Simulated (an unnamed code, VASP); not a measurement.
## Li2S: VASP beside the unnamed code

Wanted: the spread between two codes on one cell, functional and k mesh. The cell is taken from a series of VASP runs on this material, whose earlier steps may have relaxed, scaled or displaced it; both programs get it as it stands.

Main program and level: unnamed code; plane waves, with VASP 6.6.1 beside it; relaxation of cell and atoms at r2SCAN.

## (1) Set-up

It takes space group Fm-3m (No. 225, cubic). Conventional cell: a = 5.677 Å, b = 5.677 Å, c = 5.677 Å, α = 90.00°, β = 90.00°, γ = 90.00°. S has 8 Li at 2.46 Å nearest. Li has 4 S at 2.46 Å nearest. Farther neighbours and most contacts between anions are not listed.

Coordinates:

```cif
data_structure
_symmetry_space_group_name_H-M 'Fm-3m'
_symmetry_Int_Tables_number 225
_cell_length_a 5.6775
_cell_length_b 5.6775
_cell_length_c 5.6775
_cell_angle_alpha 90.000
_cell_angle_beta 90.000
_cell_angle_gamma 90.000
_cell_volume 183.01
loop_
_atom_site_label
_atom_site_type_symbol
_atom_site_symmetry_multiplicity
_atom_site_Wyckoff_symbol
_atom_site_fract_x
_atom_site_fract_y
_atom_site_fract_z
_atom_site_occupancy
S1 S 4 a 0.00000 0.00000 0.00000 1
Li1 Li 8 c 0.25000 0.25000 0.75000 1
```

## (2) the unnamed code: relaxation of cell and atoms, r2SCAN

The unnamed code runs on its default PAW (the set named soft_2) files.

The relaxed volume is the usual yardstick between codes: its relative difference is about their pressure difference at one cell divided by the bulk modulus.

File input.yaml:

```yaml
crystal:
  lattice:
    - [0.0, 2.8387391007, 2.8387391007]
    - [2.8387391007, 0.0, 2.8387391007]
    - [2.8387391007, 2.8387391007, 0.0]
  atoms:
    - { symbol: S, position: [0.0, 0.0, 0.0] }
    - { symbol: Li, position: [0.75, 0.75, 0.75] }
    - { symbol: Li, position: [0.25, 0.25, 0.25] }
hamiltonian:
  xc: r2scan
  pseudopotentials: { kind: paw }
kpoints:
  mp_grid: { grid: [6, 6, 6] }
scf:
  occupations: { method: gaussian, width: 0.03 }
relax:
  f_tol: 0.01
  max_steps: 60
  cell: { stress_tol: 0.05 }
output:
  forces: true
  stress: true
  write_density: true
  write_potential: true
  elf: true
  volumetric_format: npy
```

Command:

```bash
dft run input.yaml --threads 4 --pin off --max-ram 9216MiB --backend cpu --events-out ev --progress --plain --runs-dir out
```

Numbers of over 12 decimals in the logs are rounded to 6 here.

Output:

```text
Engine: dft, aarch64-unknown-linux-gnu
Pseudopotentials: kind: paw
Pseudopotential: S, paw, valence charge 6, recommended cutoff 500 eV (meta_gga), S.paw
Pseudopotential: Li, paw, valence charge 3, recommended cutoff 500 eV (meta_gga), Li.paw
Functional definition: r2SCAN
  parameter k0 = 0.174
  parameter k1 = 0.065
  parameter a1 = 4.9479
  exchange = r2scan_x(k0 = k0, k1 = k1, a1 = a1)
  correlation = r2scan_c
Crystal: 3 atoms, lattice volume = 45.752 Å³
Basis set: ecut = 500 eV, 1211 PW (Γ), exchange–correlation on 120×120×120 points (64 copies of the dense FFT grid, shifted against one another)
Bands: 10, of which v1, the nominal top of the filled ones, is band 6 counted from 1 (5 counted from 0)
Symmetry: 48 space group operations
Space group: Fm-3m (ITA 225), of the structure as read, at distance tolerance 3.6e-5 Å
k-points: 16 of 216
Non-local potential: S, projectors of the file, l = 0: 2, l = 1: 2, l = 2: 2
Non-local potential: Li, projectors of the file, l = 0: 3, l = 1: 2, l = 2: 1
PAW form: soft (Blöchl's): semilocal exchange-correlation on the pseudo side does not see the compensation charge
PAW frozen core: S, regenerated for the run's functional (the file was generated under x = pbe(κ = 0.804, μ = 0.219515), c = pbe(β = 0.066725))
PAW one-centre angular grid: S, 302 points (default); XC on 160 Gauss nodes
PAW one-centre angular grid: Li, 302 points (default); XC on 327 of its mesh's 2665 points in the sphere
Initial density: superposition of atomic densities (neutral atoms: chi_scale 0, normalization atom), corrected by the library's trained network
Initial wavefunctions: pseudopotential atomic-orbital guess
Functional: x = r2scan, c = r2scan; τ floored in thin density (d = 2e-4 eV/Å³)
SCF iter   1: F=—  HF=-1320.549920 eV  |F-HF|=—  |Δ(HF+E_count)|=         —  Δρ=3.61e-3  dr2=2.92e-3  dr2_τ=7.00e-3  ethr=1.77e-3  ⟨swp⟩=5.2  Hψ=1060  notcnv=0
preconditioner: auto → none  [insulator: Δε(μ)=3.843 eV  Ē_g=11.811 eV  σ=0.030 eV  W_gap=1.00  n_scr=8 (ndim 8)  ℏωp=15.5 eV  f_vac=0.002  D(μ)=0.00/eV (n_scr^D=0)  ε∞_Penn≈2.7]
SCF iter   2: F=—  HF=-1320.615237 eV  |F-HF|=—  |Δ(HF+E_count)|=   6.53e-2  Δρ=2.03e-3  dr2=1.19e-3  dr2_τ=2.93e-5  ethr=2.43e-5  ⟨swp⟩=2.8  Hψ=466  notcnv=0
SCF iter   3: F=—  HF=-1320.615630 eV  |F-HF|=—  |Δ(HF+E_count)|=   3.93e-4  Δρ=3.54e-4  dr2=9.65e-5  dr2_τ=8.89e-6  ethr=9.96e-6  ⟨swp⟩=2.1  Hψ=273  notcnv=0
SCF iter   4: F=—  HF=-1320.615653 eV  |F-HF|=—  |Δ(HF+E_count)|=   2.30e-5  Δρ=8.39e-5  dr2=2.17e-6  dr2_τ=2.28e-7  ethr=8.04e-7  ⟨swp⟩=2.1  Hψ=211  notcnv=0
SCF iter   5: F=—  HF=-1320.615658 eV  |F-HF|=—  |Δ(HF+E_count)|=   5.19e-6  Δρ=3.62e-5  dr2=5.72e-7  dr2_τ=4.39e-8  ethr=1.80e-8  ⟨swp⟩=2.4  Hψ=231  notcnv=0
SCF iter   6: F=-1320.615658 eV  HF=-1320.615658 eV  |F-HF|=2.78e-8  |Δ(HF+E_count)|=   4.88e-7  Δρ=1.13e-5  dr2=7.71e-8  dr2_τ=3.53e-9  ethr=8.33e-10  ⟨swp⟩=6.0  Hψ=876  notcnv=0
SCF 1 converged in 6 iterations: F = -1320.615658 eV  dr2 = 7.71e-8
  greatest PAW one-centre occupation: 0.999 electrons in one spin orbital (limit 2), on the Li atom at site 2 (counted from 0), in its partial waves of l = 0
relax step   1: F+E_penalty+E_count = -1320.61565841 eV  Δ(F+E_penalty+E_count) = +0.000e0 eV  max|allowed force component| = 1.465e-17 eV/Å  Δτ_max = 0.0000 Å  P = +0.300 GPa  Ω = 45.752 Å³  (6 SCF iters, dr2 threshold 1.00e-7 eV, accepted)
[...]
relax step   2: F+E_penalty+E_count = -1320.61590034 eV  Δ(F+E_penalty+E_count) = -2.419e-4 eV  max|allowed force component| = 7.363e-17 eV/Å  Δτ_max = 0.0000 Å  P = +0.107 GPa  Ω = 45.957 Å³  energy of the carried Pulay correction = -1.833e-5 eV  (3 SCF iters, dr2 threshold 2.25e-7 eV, accepted)
[...]
relax step   3: F+E_penalty+E_count = -1320.61592857 eV  Δ(F+E_penalty+E_count) = -2.822e-5 eV  max|allowed force component| = 4.279e-17 eV/Å  Δτ_max = 0.0000 Å  P = +0.001 GPa  Ω = 46.072 Å³  energy of the carried Pulay correction = -2.849e-5 eV  (3 SCF iters, dr2 threshold 2.86e-8 eV, accepted)
[...]
relax step   4: F+E_penalty+E_count = -1320.61596363 eV  Δ(F+E_penalty+E_count) = -3.506e-5 eV  max|allowed force component| = 1.889e-17 eV/Å  Δτ_max = 0.0000 Å  P = +0.001 GPa  Ω = 46.072 Å³  stress off target by 9.61e-4 GPa  SCF on the basis re-selected at this cell (its energy is not comparable with the rows above)  (5 SCF iters)
basis re-selected at this cell: Δ(F+E_penalty+E_count) = -3.506e-5 eV, ΔP = +0.000 GPa vs the last step (what re-selecting the basis moved, of the pressure what is left beyond the Pulay correction that the steps carried, after the strain that the cell walked since its last selection, with what the two solves' SCF thresholds leave and, on support functions, any second-order correction that the steps lacked; it is no m [...]
SCF converged after 5 iterations
Free energy (F): -1320.615964 eV
Harris-Foulkes:  -1320.615964 eV  (|F-HF|=4.55e-13)
Internal energy: -1320.615964 eV  (E = F + TS)
E sigma→0 (E₀):  -1320.615964 eV
Fermi energy:    4.031887 eV
--- Per-component energies (eV) ---
  E_band       = -187.061410
  E_kinetic    = 152.810013
  E_local      = -368.281813  (includes V_loc(G=0)·N_el)
  E_nonlocal   = -38.376350
  E_hartree    = 112.159600
  E_xc         = -114.435519
  E_vxc        = -126.819818  (∫ρ·V_xc dr)
  E_paw        = -653.273020  (= ΣΔE_a)
  E_vpaw       = -37.083628  (= ΣTr[D̂ρ^β])
  E_aug_tail   = -0.000206  (compensation charges beyond the density's cutoff)
  E_vtau       = 6.371197  (kinetic-family band-sum trace: ∫τ·v_τ [+ j·A + Jᵃ·Aᵃ] dr)
  E_ewald      = -411.108901
  E_core_change = -0.109767  (= ΣΔE_core)
  E_smearing   = -0.000000  (= −TS)
  E_closure    = -0.000000  (closes the sum)
  Σ components = -1320.615964   (vs F -1320.615964, Δ=0.00e0)
--- Forces (eV/Å), atoms counted from 1 ---
  atom   1  S     -0.00000000     0.00000000    -0.00000000
  atom   2  Li    -0.00000000     0.00000000    -0.00000000
  atom   3  Li    -0.00000000    -0.00000000     0.00000000
  max |Σ_I F_I| component: 2.78e-17 eV/Å
--- Stress (GPa, compression-positive) ---
        0.000961       0.000000      -0.000000
       -0.000000       0.000961      -0.000000
       -0.000000      -0.000000       0.000961
  P = ⅓ Tr σ = 0.0010 GPa (0.010 kbar)
--- Band table (eV; the first three rows and the last of 16) ---
  k-point 0: bands = ["-43.3797", "-43.3379", "-9.4181", "2.0952", "2.0952", "2.0952", "7.0526", "9.0070", "9.0070", "9.0070"]
  k-point 1: bands = ["-43.3767", "-43.3405", "-9.3145", "1.1475", "1.9503", "1.9503", "7.7228", "9.3884", "9.3884", "9.6189"]
  k-point 2: bands = ["-43.3686", "-43.3477", "-9.0868", "-0.2448", "1.6989", "1.6989", "8.5591", "9.4965", "9.4965", "10.7675"]
  k-point 15: bands = ["-43.3611", "-43.3542", "-8.8170", "0.0533", "0.4165", "0.4431", "7.2713", "10.6983", "11.2492", "12.9347"]
--- Relaxed structure (3 steps of the walk, 3 accepted, 1 SCFs on fresh bases) ---
  F+E_penalty+E_count = -1320.61596363 eV   max|allowed force component| = 1.889e-17 eV/Å   (the final SCF, on the basis selected at the relaxed cell)
  cell:  # Å, volume = 46.0715 Å³
    - [0, 2.845341, 2.845341]
    - [2.845341, 0, 2.845341]
    - [2.845341, 2.845341, 0]
  atoms:
    - { symbol: S, position: [0, 0, 0] }
    - { symbol: Li, position: [0.750000, 0.750000, 0.750000] }
    - { symbol: Li, position: [0.25, 0.25, 0.25] }
```

Run time: 1.9 s. Hardware: 4 threads of Arm Neoverse V1, shared host; peak memory 0.44 GiB.

## (3) VASP: relaxation of cell and atoms, r2SCAN

The same cell, functional, mesh and smearing now go to VASP, with its own data sets and cutoff.

Lines of VASP's logs that name or quote its potential files are left out.

File INCAR:

```
SYSTEM = Li2S
PREC = Accurate
ENCUT = 650
EDIFF = 1E-06
NELM = 100
ISMEAR = 0
SIGMA = 0.03
LREAL = .FALSE.
ALGO = Normal
METAGGA = R2SCAN
LASPH = .TRUE.
NBANDS = 12
LORBIT = 11
LWAVE = .FALSE.
LCHARG = .FALSE.
KPAR = 4
IBRION = 2
NSW = 50
ISIF = 3
EDIFFG = -0.006
```

File POSCAR:

```
Li2S
1.0
    0.0000000000      2.8387391007      2.8387391007
    2.8387391007      0.0000000000      2.8387391007
    2.8387391007      2.8387391007      0.0000000000
S Li
1 2
Direct
    0.0000000000      0.0000000000      0.0000000000
    0.7500000000      0.7500000000      0.7500000000
    0.2500000000      0.2500000000      0.2500000000
```

File KPOINTS:

```
Automatic mesh
0
Gamma
6 6 6
0 0 0
```

The projector-augmented-wave data sets are S and Li_sv (PBE family, release 64).

Command:

```bash
mpirun -np 4 vasp_std
```

Output:

```text
[banner, memory and clock lines left out]
running    4 mpi-ranks, on    1 nodes
 distrk:  each k-point on    1 cores,    4 groups
 distr:  one band on    1 cores,    1 groups

 POSCAR found type information on POSCAR S Li
 POSCAR found :  2 types and       3 ions
|                                                                             |
|               ----> ADVICE to this user running VASP <----                  |
|                                                                             |
|     You enforced a specific xc type in the INCAR file but a different       |
|     [... a line on the potential file left out ...]
|     I HOPE YOU KNOW WHAT YOU ARE DOING!                                     |
|                                                                             |

 LDA part: xc-table for (None), standard interpolation
 POSCAR, INCAR and KPOINTS ok, starting setup
 FFT: planning ... GRIDC
 FFT: planning ... GRID_SOFT
 FFT: planning ... GRID
 WAVECAR not read
 entering main loop
       N       E                     dE             d eps       ncg     rms          rms(c)
DAV:   1     0.420923375307E+02    0.42092E+02   -0.61972E+03   384   0.115E+03
DAV:   2    -0.110290394740E+02   -0.53121E+02   -0.51229E+02   464   0.225E+02
DAV:   3    -0.192056394484E+02   -0.81766E+01   -0.81257E+01   724   0.563E+01
DAV:   4    -0.194205457294E+02   -0.21491E+00   -0.21481E+00   532   0.135E+01
DAV:   5    -0.194278658019E+02   -0.73201E-02   -0.73197E-02   584   0.170E+00    0.407E+00
DAV:   6    -0.173526153481E+02    0.20753E+01   -0.76585E-01   560   0.632E+00    0.404E+00
DAV:   7    -0.173759715047E+02   -0.23356E-01   -0.23834E-01   412   0.297E+00    0.201E+00
DAV:   8    -0.173825605942E+02   -0.65891E-02   -0.12795E-02   436   0.987E-01    0.466E-01
DAV:   9    -0.173834586440E+02   -0.89805E-03   -0.36291E-03   432   0.535E-01    0.342E-01
DAV:  10    -0.173834712057E+02   -0.12562E-04   -0.22290E-04   596   0.130E-01    0.198E-01
DAV:  11    -0.173835130178E+02   -0.41812E-04   -0.34883E-04   432   0.149E-01    0.321E-01
DAV:  12    -0.173834887631E+02    0.24255E-04   -0.97909E-05   436   0.894E-02    0.141E-02
DAV:  13    -0.173834886589E+02    0.10423E-06   -0.22500E-06   508   0.166E-02
   1 F= -.17383489E+02 E0= -.17383489E+02  d E =-.173835E+02
 curvature:   0.00 expect dE= 0.000E+00 dE for cont linesearch  0.000E+00
 trial: gam= 0.00000 g(F)=  0.144E-49 g(S)=  0.371E-05 ort = 0.000E+00 (trialstep = 0.100E+01)
 search vector abs. value=  0.371E-05
 reached required accuracy - stopping structural energy minimisation
```

OUTCAR, selected parts (step 3):

```text
ion  position               nearest neighbor table
   1  0.000  0.000  0.000-   2 2.46   2 2.46   2 2.46   2 2.46   3 2.46   3 2.46   3 2.46   3 2.46

  LATTYP: Found a face centered cubic cell.
 ALAT       =     5.6774782014

 Subroutine GETGRP returns: Found 48 space group operations
 (whereof 48 operations were pure point group operations)

The static configuration has the point symmetry O_h .

 Found     16 irreducible k-points:

   k-points           NKPTS =     16   k-points in BZ     NKDIM =     16   number of bands    NBANDS=     12

   dimension x,y,z NGX =    36 NGY =   36 NGZ =   36
   dimension x,y,z NGXF=    72 NGYF=   72 NGZF=   72

   ENCUT  =  650.0 eV  47.77 Ry    6.91 a.u.   8.35  8.35  8.35*2*pi/ulx,y,z

   NELECT =      12.0000    total number of electrons

 k-points in reciprocal lattice and weights: Automatic mesh
   0.00000000  0.00000000  0.00000000       0.005
   0.16666667  0.00000000  0.00000000       0.037
   0.33333333  0.00000000  0.00000000       0.037
   0.50000000  0.00000000  0.00000000       0.019
   0.16666667  0.16666667  0.00000000       0.028
   0.33333333  0.16666667  0.00000000       0.111
   0.50000000  0.16666667  0.00000000       0.111
  -0.33333333  0.16666667  0.00000000       0.111
  -0.16666667  0.16666667  0.00000000       0.056
[...]
-0.33333333  0.33333333  0.16666667       0.111
  -0.33333333  0.50000000  0.16666667       0.056

 average (electrostatic) potential at core
       1 -90.6953       2 -66.1467       3 -66.1467

 E-fermi :   1.4996

 k-point     1 :       0.0000    0.0000    0.0000
  band No.  band energies     occupation
    ...
      2     -44.2979      2.00000
      3     -10.2470      2.00000
      4       1.2572      2.00000
      5       1.2572      2.00000
      6       1.2572      2.00000
      7       6.3508      0.00000
      8       8.1689      0.00000
      9       8.1689      0.00000
     10       8.1692      0.00000
     11      13.0385      0.00000
    ...

 k-point     2 :       0.1667    0.0000    0.0000
  band No.  band energies     occupation
    ...
      2     -44.3004      2.00000
      3     -10.1460      2.00000
      4       0.3159      2.00000
      5       1.1096      2.00000
      6       1.1096      2.00000
      7       6.9987      0.00000
      8       8.5568      0.00000
      9       8.5571      0.00000
     10       8.8227      0.00000
     11      11.8788      0.00000
    ...

 k-point     3 :       0.3333    0.0000    0.0000
  band No.  band energies     occupation
    ...
      2     -44.3077      2.00000
      3      -9.9240      2.00000
      4      -1.0728      2.00000
      5       0.8539      2.00000
      6       0.8539      2.00000
      7       7.8555      0.00000
      8       8.6639      0.00000
      9       8.6641      0.00000
     10       9.9923      0.00000
     11      12.4665      0.00000
    ...

  Total       -0.0087695     -0.0087695     -0.0087695     -0.0000000      0.0000000      0.0000000
  in kB       -0.3070993     -0.3070993     -0.3070993     -0.0000000      0.0000000      0.0000000
  external PRESSURE =      -0.3070993 kB  Pullay stress =       0.0000000 kB

  energy-cutoff  :      650.00
  volume of cell :       45.75
      direct lattice vectors                 reciprocal lattice vectors
     0.000000000  2.838739101  2.838739101    -0.176134538  0.176134538  0.176134538
     2.838739101  0.000000000  2.838739101     0.176134538 -0.176134538  0.176134538
     2.838739101  2.838739101  0.000000000     0.176134538  0.176134538 -0.176134538

 POSITION                                       TOTAL-FORCE (eV/Angst)
 -----------------------------------------------------------------------------------
      0.00000      0.00000      0.00000         0.000000      0.000000      0.000000
      4.25811      4.25811      4.25811        -0.000000     -0.000000     -0.000000
      1.41937      1.41937      1.41937         0.000000      0.000000      0.000000
 -----------------------------------------------------------------------------------
    total drift:                                0.000000      0.000000      0.000000

  FREE ENERGIE OF THE ION-ELECTRON SYSTEM (eV)
  ---------------------------------------------------
  free  energy   TOTEN  =       -17.3834886589 eV

  energy  without entropy=      -17.3834886589  energy(sigma->0) =      -17.38348866

 reached required accuracy - stopping structural energy minimisation

 total charge
# of ion       s       p       d       tot
------------------------------------------
    1        1.290   2.528   0.000   3.819
    2        2.017   0.018   0.000   2.036
    3        2.017   0.018   0.000   2.036
--------------------------------------------------
tot          5.325   2.565   0.000   7.890

[... 3 further parts left out ...]
```

CONTCAR:

```
Li2S
   1.00000000000000
     0.0000000000000000    2.8387391006999998    2.8387391006999998
     2.8387391006999998    0.0000000000000000    2.8387391006999998
     2.8387391006999998    2.8387391006999998    0.0000000000000000
  S               Li
     1     2
Direct
     0.0000000000000000    0.0000000000000000    0.0000000000000000
     0.7500000000000000    0.7500000000000000    0.7500000000000000
     0.2500000000000000    0.2500000000000000    0.2500000000000000
```

The gap is read on the k-mesh alone, so it is an upper bound where the band edges lie off the mesh. The PAW data sets were made with PBE, which is usual practice but a small mismatch for other functionals. The run keeps the 48 symmetry operations of its start, so it cannot find a distortion of lower symmetry.

## (4) Comparison

Known differences besides the potentials themselves: VASP keeps PBE cores, the unnamed code makes them for the functional; both relaxations stop at a tolerance, which leaves soft axes loose, and VASP keeps its plane-wave basis; the cutoff is 500 eV in the unnamed code and 650 eV in VASP; the unnamed code adds a Pulay correction to the stress that steers its cell, VASP none. Total energies have different zeros and are not compared.

Both answers:

| quantity | unnamed code | VASP | difference |
| --- | --- | --- | --- |
| volume (Å³) | 46.07 | 45.75 | +0.70 % |
| edge a after relaxation, in the typed setting (Å) | 4.024 | 4.015 | +0.23 % |

The walks stopped with 0.00 GPa left in the unnamed code and -0.03 GPa in VASP; each walk ends within a tolerance, so the volume difference is uncertain by about these residues over the bulk modulus, most in soft cells.

## (5) Summary of results

```
difference in volume (relaxation of cell and atoms, r2SCAN) : 0.70 %
```

In words: The difference in volume is 0.70 % (relaxation of cell and atoms, r2SCAN), within the 1.2 % picked in this series as the mark of a large difference, as far as the stopping tolerances let one tell. Such differences can come from data sets, numerical settings and the points named under the comparisons, not from the functional's error against experiment.

[Lines on the potential files, build, host, timing and source positions are cut from VASP's logs without a mark.]

[Logs are printed without paths, hosts, clocks, repeated set-up lines and the standing remarks that a program may print on its own settings, such as how far it seeks lower states.]

[Hosts, paths, dates, database ids (printed as entryN), source tags and the programs' standing remarks are cut or masked in the printed files.]
